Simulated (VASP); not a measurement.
# MgAu (Pm-3m) in VASP: further runs

Runs on MgAu. Level: r2SCAN. Tasks: relaxation of the atoms, single point.

Everything below comes from runs of VASP 6.6.1. Logs are shortened: lines on timing, memory, paths and dates and some standing lists are left out, and cuts for length are marked.

### 1 The cell of the first run

The structure is cubic, space group Pm-3m (No. 221). The conventional cell has a = 3.227 Å, b = 3.227 Å, c = 3.227 Å, α = 90.00°, β = 90.00°, γ = 90.00°. Within 3.7 Å of Mg (site symmetry m-3m) lie 8 Au at 2.80 Å and 6 Mg at 3.23 Å. Within 3.7 Å of Au (site symmetry m-3m) lie 8 Mg at 2.80 Å and 6 Au at 3.23 Å.

### 2 Relaxation of the atoms, r2SCAN

The input, POSCAR:

```
MgAu
1.0
    3.2273999300      0.0000000000      0.0000000000
    0.0000000000      3.2273999300      0.0000000000
    0.0000000000      0.0000000000      3.2273999300
Mg Au
1 1
Direct
    0.5000000000      0.5000000000      0.5000000000
    0.0000000000      0.0000000000      0.0000000000
```

The input, INCAR.step1:

```
PREC = Accurate ; ENCUT = 580
ISMEAR = -1 ; SIGMA = 0.1
LREAL = F ; LASPH = T
NELM = 120 ; GGA = PE
ALGO = Normal ; EDIFF = 1E-5
LWAVE = T ; LCHARG = F
GGA_COMPAT = F ; IBRION = 2
EDIFFG = -0.01 ; NELMIN = 4
NSW = 100
```

The input, INCAR.step2:

```
PREC = Accurate ; ENCUT = 580
EDIFF = 1E-7 ; ISMEAR = -1
SIGMA = 0.1 ; LREAL = F
LASPH = T ; NELM = 120
ALGO = Normal ; ISIF = 2
LWAVE = F ; LCHARG = F
METAGGA = R2SCAN ; LMIXTAU = T
IBRION = 2 ; NSW = 50
EDIFFG = -0.01 ; ISTART = 1
GGA_COMPAT = F ; NELMIN = 4
```

The input, KPOINTS:

```
Automatic mesh
0
Gamma
  10 10 10
```

Potentials or basis: VASP PAW PBE potentials, release 64 (Mg, Au).

Command:

```console
cat potpaw_PBE.64/Mg/POTCAR potpaw_PBE.64/Au/POTCAR > POTCAR
cp INCAR.step1 INCAR
mpirun -np 1 vasp_std > vasp.out
cp INCAR.step2 INCAR
mpirun -np 1 vasp_std > vasp.out
```

OUTCAR:

```text
PREC = Accurate
   ENCUT = 580
   EDIFF = 1E-7
   ISMEAR = -1
   LREAL = F
   LASPH = T
   NELM = 120
   ISIF = 2
   METAGGA = R2SCAN
   IBRION = 2
   NSW = 50
   EDIFFG = -0.01
   ISTART = 1
   NELMIN = 4

 ion  position               nearest neighbor table
   1  0.500  0.500  0.500-   2 2.80   2 2.80   2 2.80   2 2.80   2 2.80   2 2.80   2 2.80   2 2.80

   2  0.000  0.000  0.000-   1 2.80   1 2.80   1 2.80   1 2.80   1 2.80   1 2.80   1 2.80   1 2.80

  LATTYP: Found a simple cubic cell.
 ALAT       =     3.2273999300

  Lattice vectors:

 A1 = (   3.2273999300,   0.0000000000,   0.0000000000)
 A2 = (   0.0000000000,   3.2273999300,   0.0000000000)
 A3 = (   0.0000000000,   0.0000000000,   3.2273999300)

Analysis of symmetry for initial positions (statically):
=====================================================================
 Subroutine PRICEL returns:
 Original cell was already a primitive cell.

 Routine SETGRP: Setting up the symmetry group for a
 simple cubic supercell.

 Subroutine GETGRP returns: Found 48 space group operations
 (whereof 48 operations were pure point group operations)
 out of a pool of 48 trial point group operations.

The static configuration has the point symmetry O_h .

Analysis of symmetry for dynamics (positions and initial velocities):
=====================================================================
 Subroutine PRICEL returns:
 Original cell was already a primitive cell.

 Routine SETGRP: Setting up the symmetry group for a
 simple cubic supercell.

 Subroutine GETGRP returns: Found 48 space group operations
 (whereof 48 operations were pure point group operations)
 out of a pool of 48 trial point group operations.

The dynamic configuration has the point symmetry O_h .

 Subroutine INISYM returns: Found 48 space group operations
 (whereof 48 operations are pure point group operations),
 and found     1 'primitive' translations

----------------------------------------------------------------------------------------

                                     Primitive cell

  volume of cell :      33.6170

  direct lattice vectors                    reciprocal lattice vectors
     3.227399930  0.000000000  0.000000000     0.309846942  0.000000000  0.000000000
     0.000000000  3.227399930  0.000000000     0.000000000  0.309846942  0.000000000
     0.000000000  0.000000000  3.227399930     0.000000000  0.000000000  0.309846942

  length of vectors
     3.227399930  3.227399930  3.227399930     0.309846942  0.309846942  0.309846942

  position of ions in fractional coordinates (direct lattice)
     0.500000000  0.500000000  0.500000000
     0.000000000  0.000000000  0.000000000

  ion indices of the primitive-cell ions
   primitive index   ion index
                 1           1
                 2           2

----------------------------------------------------------------------------------------

 KPOINTS: Automatic mesh

Automatic generation of k-mesh.
 Grid dimensions read from file:
 generate k-points for:   10   10   10

 Generating k-lattice:

  Cartesian coordinates                     Fractional coordinates (reciprocal lattice)
     0.030984694  0.000000000  0.000000000     0.100000000  0.000000000  0.000000000
     0.000000000  0.030984694  0.000000000     0.000000000  0.100000000  0.000000000
     0.000000000  0.000000000  0.030984694     0.000000000  0.000000000  0.100000000

  Length of vectors
     0.030984694  0.030984694  0.030984694

  Shift w.r.t. Gamma in fractional coordinates (k-lattice)
     0.000000000  0.000000000  0.000000000

 Subroutine IBZKPT returns following result:
 ===========================================

 Found     56 irreducible k-points:

 Following reciprocal coordinates:
            Coordinates               Weight
  0.000000  0.000000  0.000000      1.000000
  0.100000  0.000000  0.000000      6.000000
  0.200000  0.000000  0.000000      6.000000
  0.300000  0.000000  0.000000      6.000000
  0.400000  0.000000  0.000000      6.000000
  0.500000  0.000000  0.000000      3.000000
[... 16 lines left out ...]
  0.200000  0.100000  0.100000     24.000000
  0.300000  0.100000  0.100000     24.000000
 [... further k-points ...]
   k-points           NKPTS =     56   k-points in BZ     NKDIM =     56   number of bands    NBANDS=     10
   number of dos      NEDOS =    301   number of ions     NIONS =      2
   total plane-waves  NPLWV =  21952
   dimension x,y,z NGX =    28 NGY =   28 NGZ =   28
   dimension x,y,z NGXF=    56 NGYF=   56 NGZF=   56
   ions per type =               1   1
   NGX,Y,Z   is equivalent  to a cutoff of  14.42, 14.42, 14.42 a.u.
   NGXF,Y,Z  is equivalent  to a cutoff of  28.85, 28.85, 28.85 a.u.
 SYSTEM =  unknown system
   PREC   = accura    normal or accurate (medium, high low for compatibility)
   ISTART =      1    job   : 0-new  1-cont  2-samecut
   ICHARG =      0    charge: 1-file 2-atom 10-const
   ISPIN  =      1    spin polarized calculation?
[... 35 lines left out ...]
   LRPA    =     F    only Hartree local field effects (RPA)
 conjugate gradient relaxation of ions
 non-spin polarized calculation
  energy-cutoff  :      580.00
  volume of cell :       33.62
 maximum number of plane-waves:      1082
 NGX is ok and might be reduce to    28
   NGX = 13   NGY = 13   NGZ = 13

 number of electron      12.9999999 magnetization

 Free energy of the ion-electron system (eV)
  ---------------------------------------------------
  ext. energy  EPLUGINS =         0.00000000
  ---------------------------------------------------
  free energy    TOTEN  =       -55.99758567 eV

  energy without entropy =      -55.98541477  energy(sigma->0) =      -55.99150022

 E-fermi :   7.1309     XC(G=0): -11.9989

 val. band max:        6.8259855586   @ k =   0.5000   0.4000   0.4000
 cond. band min:       7.1812990184   @ k =   0.5000   0.5000   0.3000
 fundamental gap:      0.3553134598
 Fermi energy:         7.1309144524

 k-point     1 :       0.0000    0.0000    0.0000
  band No.  band energies     occupation
      1      -2.7015      2.00000
      2       0.8084      2.00000
      3       0.8084      2.00000
      4       2.7626      2.00000
      5       2.7626      2.00000
      6       2.7626      2.00000
      7      12.9851      0.00000
      8      12.9851      0.00000
      9      12.9851      0.00000
     10      16.6562      0.00000

 k-point     2 :       0.1000    0.0000    0.0000
  band No.  band energies     occupation
      1      -2.5295      2.00000
      2       0.8375      2.00000
      3       0.8915      2.00000
      4       2.6800      2.00000
      5       2.6800      2.00000
      6       2.7718      2.00000
      7      11.6472      0.00000
      8      13.2191      0.00000
      9      13.2191      0.00000
     10      16.4961      0.00000

 k-point     3 :       0.2000    0.0000    0.0000
  band No.  band energies     occupation
      1      -2.0395      2.00000
      2       0.9152      2.00000
      3       1.1333      2.00000
      4       2.4739      2.00000
      5       2.4739      2.00000
      6       2.7958      2.00000
      7       9.4234      0.00000
      8      13.8658      0.00000
      9      13.8658      0.00000
     10      16.0835      0.00000

 k-point     4 :       0.3000    0.0000    0.0000
  band No.  band energies     occupation
      1      -1.3294      2.00000
      2       1.0140      2.00000
      3       1.5267      2.00000
      4       2.2369      2.00000
      5       2.2369      2.00000
      6       2.8258      2.00000
      7       7.2578      0.43891
      8      14.7841      0.00000
      9      14.7841      0.00000
     10      15.5877      0.00000
[... 222 lines left out ...]
 k-point    22 :       0.1000    0.1000    0.1000
  band No.  band energies     occupation
      1      -2.1860      2.00000
      2       0.9773      2.00000
      3       0.9773      2.00000
      4       2.5875      2.00000
      5       2.6087      2.00000
      6       2.6087      2.00000
      7      12.0094      0.00000
      8      12.0094      0.00000
      9      12.1489      0.00000
     10      17.9270      0.00000

 k-point    23 :       0.2000    0.1000    0.1000
  band No.  band energies     occupation
      1      -1.6986      2.00000
      2       1.0528      2.00000
      3       1.2178      2.00000
      4       2.3870      2.00000
      5       2.3882      2.00000
      6       2.6284      2.00000
      7       9.8093      0.00000
      8      12.5766      0.00000
      9      12.6652      0.00000
     10      17.4411      0.00000

 k-point    24 :       0.3000    0.1000    0.1000
  band No.  band energies     occupation
      1      -0.9952      2.00000
      2       1.1520      2.00000
      3       1.5130      2.00000
      4       2.1300      2.00000
      5       2.2678      2.00000
      6       2.6601      2.00000
      7       7.6247      0.01424
      8      13.3628      0.00000
      9      13.4709      0.00000
     10      16.7510      0.00000

 [... further k-points ...]

------------------------ aborting loop because EDIFF is reached ----------------------------------------

  FORCE on cell =-STRESS in cart. coord.  units (eV):
  Direction    XX          YY          ZZ          XY          YZ          ZX
  --------------------------------------------------------------------------------------
  -------------------------------------------------------------------------------------
  Total        0.7579635      0.7579635      0.7579635      0.0000000     -0.0000000      0.0000000
  in kB       36.1243894     36.1243894     36.1243894      0.0000000     -0.0000000      0.0000000
  external PRESSURE =      36.1243894 kB  Pullay stress =       0.0000000 kB

 VOLUME and BASIS-vectors are now :
 -----------------------------------------------------------------------------
  energy-cutoff  :      580.00
  volume of cell :       33.62
      direct lattice vectors                 reciprocal lattice vectors
     3.227399930  0.000000000  0.000000000     0.309846942  0.000000000  0.000000000
     0.000000000  3.227399930  0.000000000     0.000000000  0.309846942  0.000000000
     0.000000000  0.000000000  3.227399930     0.000000000  0.000000000  0.309846942

 POSITION                                       TOTAL-FORCE (eV/Angst)
 -----------------------------------------------------------------------------------
      1.61370      1.61370      1.61370         0.000000      0.000000      0.000000
      0.00000      0.00000      0.00000         0.000000      0.000000      0.000000
 -----------------------------------------------------------------------------------
    total drift:                               -0.000000     -0.000000     -0.000000

  FREE ENERGIE OF THE ION-ELECTRON SYSTEM (eV)
  ---------------------------------------------------
  free  energy   TOTEN  =       -55.9975856703 eV

  energy  without entropy=      -55.9854147658  energy(sigma->0) =      -55.99150022

 reached required accuracy - stopping structural energy minimisation
```

It took 55 s on 1 thread of Intel Xeon Platinum 8488C (Sapphire Rapids), shared host; peak memory 0.18 GiB.

Results:

| Quantity | Value |
| --- | --- |
| Free energy | -55.9976 eV |
| Pressure after relaxing | 3.6 GPa |
| Band gap on the k mesh | zero (an odd number of electrons rules out a gap without spin polarisation) |

Final structure:
```
Mg Au
1.0
     3.22740    0.00000    0.00000
     0.00000    3.22740    0.00000
     0.00000    0.00000    3.22740
Mg Au
1 1
Direct
  0.50000 0.50000 0.50000
  0.00000 0.00000 0.00000
```

Caveat: the relaxation stopped at its first step, so nothing moved; the PAW data sets were made with another functional, which shifts forces and pressure a little; spin-orbit coupling is left out, which moves the levels of the heavy elements.

### 3 Relaxation of the atoms, r2SCAN

This run uses another cell than the first one, of 17.16 Å³/atom.

The input, POSCAR:

```
MgAu
1.0
    3.2496585700      0.0000000000      0.0000000000
    0.0000000000      3.2496585700      0.0000000000
    0.0000000000      0.0000000000      3.2496585700
Mg Au
1 1
Direct
    0.5000000000      0.5000000000      0.5000000000
    0.0000000000      0.0000000000      0.0000000000
```

The input, INCAR.step1:

```
ALGO     = Normal         # electronic algorithm
EDIFF    = 1E-5           # SCF threshold, eV
EDIFFG   = -0.01          # ionic threshold
ENCUT    = 580            # plane-wave cutoff, eV
GGA      = PE             # functional
GGA_COMPAT= False        
IBRION   = 2              # ionic algorithm
ISMEAR   = -1             # smearing method
LASPH    = True           # aspherical terms in the spheres
LCHARG   = False          # write CHGCAR
LREAL    = False          # projectors in reciprocal space
LWAVE    = True           # write WAVECAR
NELM     = 120            # most SCF steps
NELMIN   = 4            
NSW      = 100            # ionic steps
PREC     = Accurate       # precision mode
SIGMA    = 0.1            # smearing width, eV
```

The input, INCAR.step2:

```
ALGO     = Normal         # electronic algorithm
EDIFF    = 1E-7           # SCF threshold, eV
EDIFFG   = -0.01          # ionic threshold
ENCUT    = 580            # plane-wave cutoff, eV
GGA_COMPAT= False        
IBRION   = 2              # ionic algorithm
ISIF     = 2              # what is computed and relaxed
ISMEAR   = -1             # smearing method
ISTART   = 1            
LASPH    = True           # aspherical terms in the spheres
LCHARG   = False          # write CHGCAR
LMIXTAU  = True         
LREAL    = False          # projectors in reciprocal space
LWAVE    = False          # write WAVECAR
METAGGA  = R2SCAN         # meta-GGA
NELM     = 120            # most SCF steps
NELMIN   = 4            
NSW      = 50             # ionic steps
PREC     = Accurate       # precision mode
SIGMA    = 0.1            # smearing width, eV
```

The input, KPOINTS:

```
k-points
0
Gamma
  10 10 10
```

Potentials or basis: VASP PAW PBE potentials, release 64 (Mg, Au).

Command:

```console
cat potpaw_PBE.64/Mg/POTCAR potpaw_PBE.64/Au/POTCAR > POTCAR
cp INCAR.step1 INCAR
mpirun -np 1 vasp_std > vasp.out
cp INCAR.step2 INCAR
mpirun -np 1 vasp_std > vasp.out
```

Run time: 59 s. Hardware: 1 thread of Intel Xeon Platinum 8488C (Sapphire Rapids), shared host; peak memory 0.18 GiB.

Results (log left out):

- Free energy: -56.0086 eV
- Pressure after relaxing: 1.4 GPa
- Band gap on the k mesh: zero (an odd number of electrons rules out a gap without spin polarisation)

Final structure:
```xyz
2
Lattice="3.2497 0.0000 0.0000 0.0000 3.2497 0.0000 0.0000 0.0000 3.2497" Properties=species:S:1:pos:R:3 pbc="T T T"
Mg    1.6248    1.6248    1.6248
Au    0.0000    0.0000    0.0000
```

Levels at points of the mesh, in eV from the Fermi level:
| k point | band 4 | band 5 | band 6 | band 7 | band 8 | band 9 |
| --- | --- | --- | --- | --- | --- | --- |
| (0.00, 0.00, 0.00) | -4.31 | -4.31 | -4.31 | 5.80 | 5.80 | 5.80 |
| (0.50, 0.00, 0.00) | -5.05 | -4.44 | -4.22 | -2.72 | 7.93 | 9.03 |
| (0.50, 0.50, 0.00) | -4.94 | -3.53 | -1.44 | -1.44 | -0.62 | 4.51 |
| (0.50, 0.50, 0.50) | -3.49 | -3.49 | 2.03 | 2.03 | 2.03 | 2.77 |

Caveat: the relaxation stopped at its first step, so nothing moved; the PAW data sets were made with another functional, which shifts forces and pressure a little; spin-orbit coupling is left out, which moves the levels of the heavy elements.

### 4 Single point, r2SCAN

This run uses another cell than the first one, of 16.46 Å³/atom.

The input, POSCAR:

```
MgAu
1.0
    3.2048299700      0.0000000000      0.0000000000
    0.0000000000      3.2048299700      0.0000000000
    0.0000000000      0.0000000000      3.2048299700
Mg Au
1 1
Direct
    0.5000000000      0.5000000000      0.5000000000
    0.0000000000      0.0000000000      0.0000000000
```

The input, INCAR.step1:

```
SYSTEM = MgAu
PREC = Accurate
ENCUT = 660
ISMEAR = -1
SIGMA = 0.1
LREAL = .FALSE.
LASPH = .TRUE.
NELM = 120
NBANDS = 14
GGA = PE
ALGO = Normal
EDIFF = 1E-5
LWAVE = .TRUE.
LCHARG = .FALSE.
GGA_COMPAT = .FALSE.
```

The input, INCAR.step2:

```
SYSTEM = MgAu
PREC = Accurate
ENCUT = 660
EDIFF = 1E-6
ISMEAR = -1
SIGMA = 0.1
LREAL = .FALSE.
LASPH = .TRUE.
NELM = 120
ALGO = Normal
ISIF = 2
LWAVE = .FALSE.
LCHARG = .TRUE.
METAGGA = R2SCAN
LMIXTAU = .TRUE.
LELF = .TRUE.
LVHAR = .TRUE.
NBANDS = 14
ISTART = 1
GGA_COMPAT = .FALSE.
```

The input, KPOINTS:

```
regular mesh
0
G
  10 10 10
  0 0 0
```

Command:

```console
cat potpaw_PBE.64/Mg/POTCAR potpaw_PBE.64/Au/POTCAR > POTCAR
cp INCAR.step1 INCAR
mpirun -np 1 vasp_std > vasp.out
cp INCAR.step2 INCAR
mpirun -np 1 vasp_std > vasp.out
```

Wall time 1.9 min (1 thread of Oxide Virtual Turin-like, shared host); peak memory 0.16 GiB.

Results (log left out):

```
Free energy            : -55.9765 eV
Pressure               : 6.1 GPa
Band gap on the k mesh : zero (an odd number of electrons rules out a gap without spin polarisation)
```

Levels at points of the mesh, in eV from the Fermi level:
| k point | band 3 | band 4 | band 5 | band 6 | band 7 | band 8 | band 9 | band 10 |
| --- | --- | --- | --- | --- | --- | --- | --- | --- |
| (0.00, 0.00, 0.00) | -6.46 | -4.43 | -4.43 | -4.43 | 5.91 | 5.91 | 5.91 | 9.62 |
| (0.50, 0.00, 0.00) | -5.23 | -5.23 | -4.61 | -4.33 | -2.73 | 7.91 | 9.18 | 9.18 |
| (0.50, 0.50, 0.00) | -5.11 | -5.11 | -3.60 | -1.56 | -1.56 | -0.55 | 4.77 | 12.82 |
| (0.50, 0.50, 0.50) | -6.56 | -3.55 | -3.55 | 1.97 | 1.97 | 1.97 | 3.02 | 5.95 |

Caveat: the cell stands under pressure; the PAW data sets were made with another functional, which shifts forces and pressure a little; spin-orbit coupling is left out, which moves the levels of the heavy elements.

### 5 The runs side by side

```csv
task,cell,cutoff (eV),gap on the mesh (eV),pressure (GPa)
relaxation of the atoms,"atoms relaxed from a = 3.227 Å, 2 atoms",580,none,3.6
relaxation of the atoms,"atoms relaxed from a = 3.250 Å, 2 atoms",580,none,1.4
single point,"a = 3.205 Å, 2 atoms",660,none,6.1
```

Alike in all rows: level r2SCAN; potentials or basis VASP PAW PBE potentials, release 64 (Mg, Au); no spin polarisation; k mesh 10 × 10 × 10; smearing fermi-dirac 0.1 eV.

Caveats: the PAW data sets were made with another functional, which shifts forces and pressure a little; spin-orbit coupling is left out, which moves the levels of the heavy elements; the relaxation stopped at its first step, so nothing moved (at least some runs); the cell stands under pressure (at least some runs).

Total energies depend on the potentials used, so only differences within one code and one set of settings carry meaning.

The gap in the log of VASP goes by the Fermi energy; the results here count the filled bands.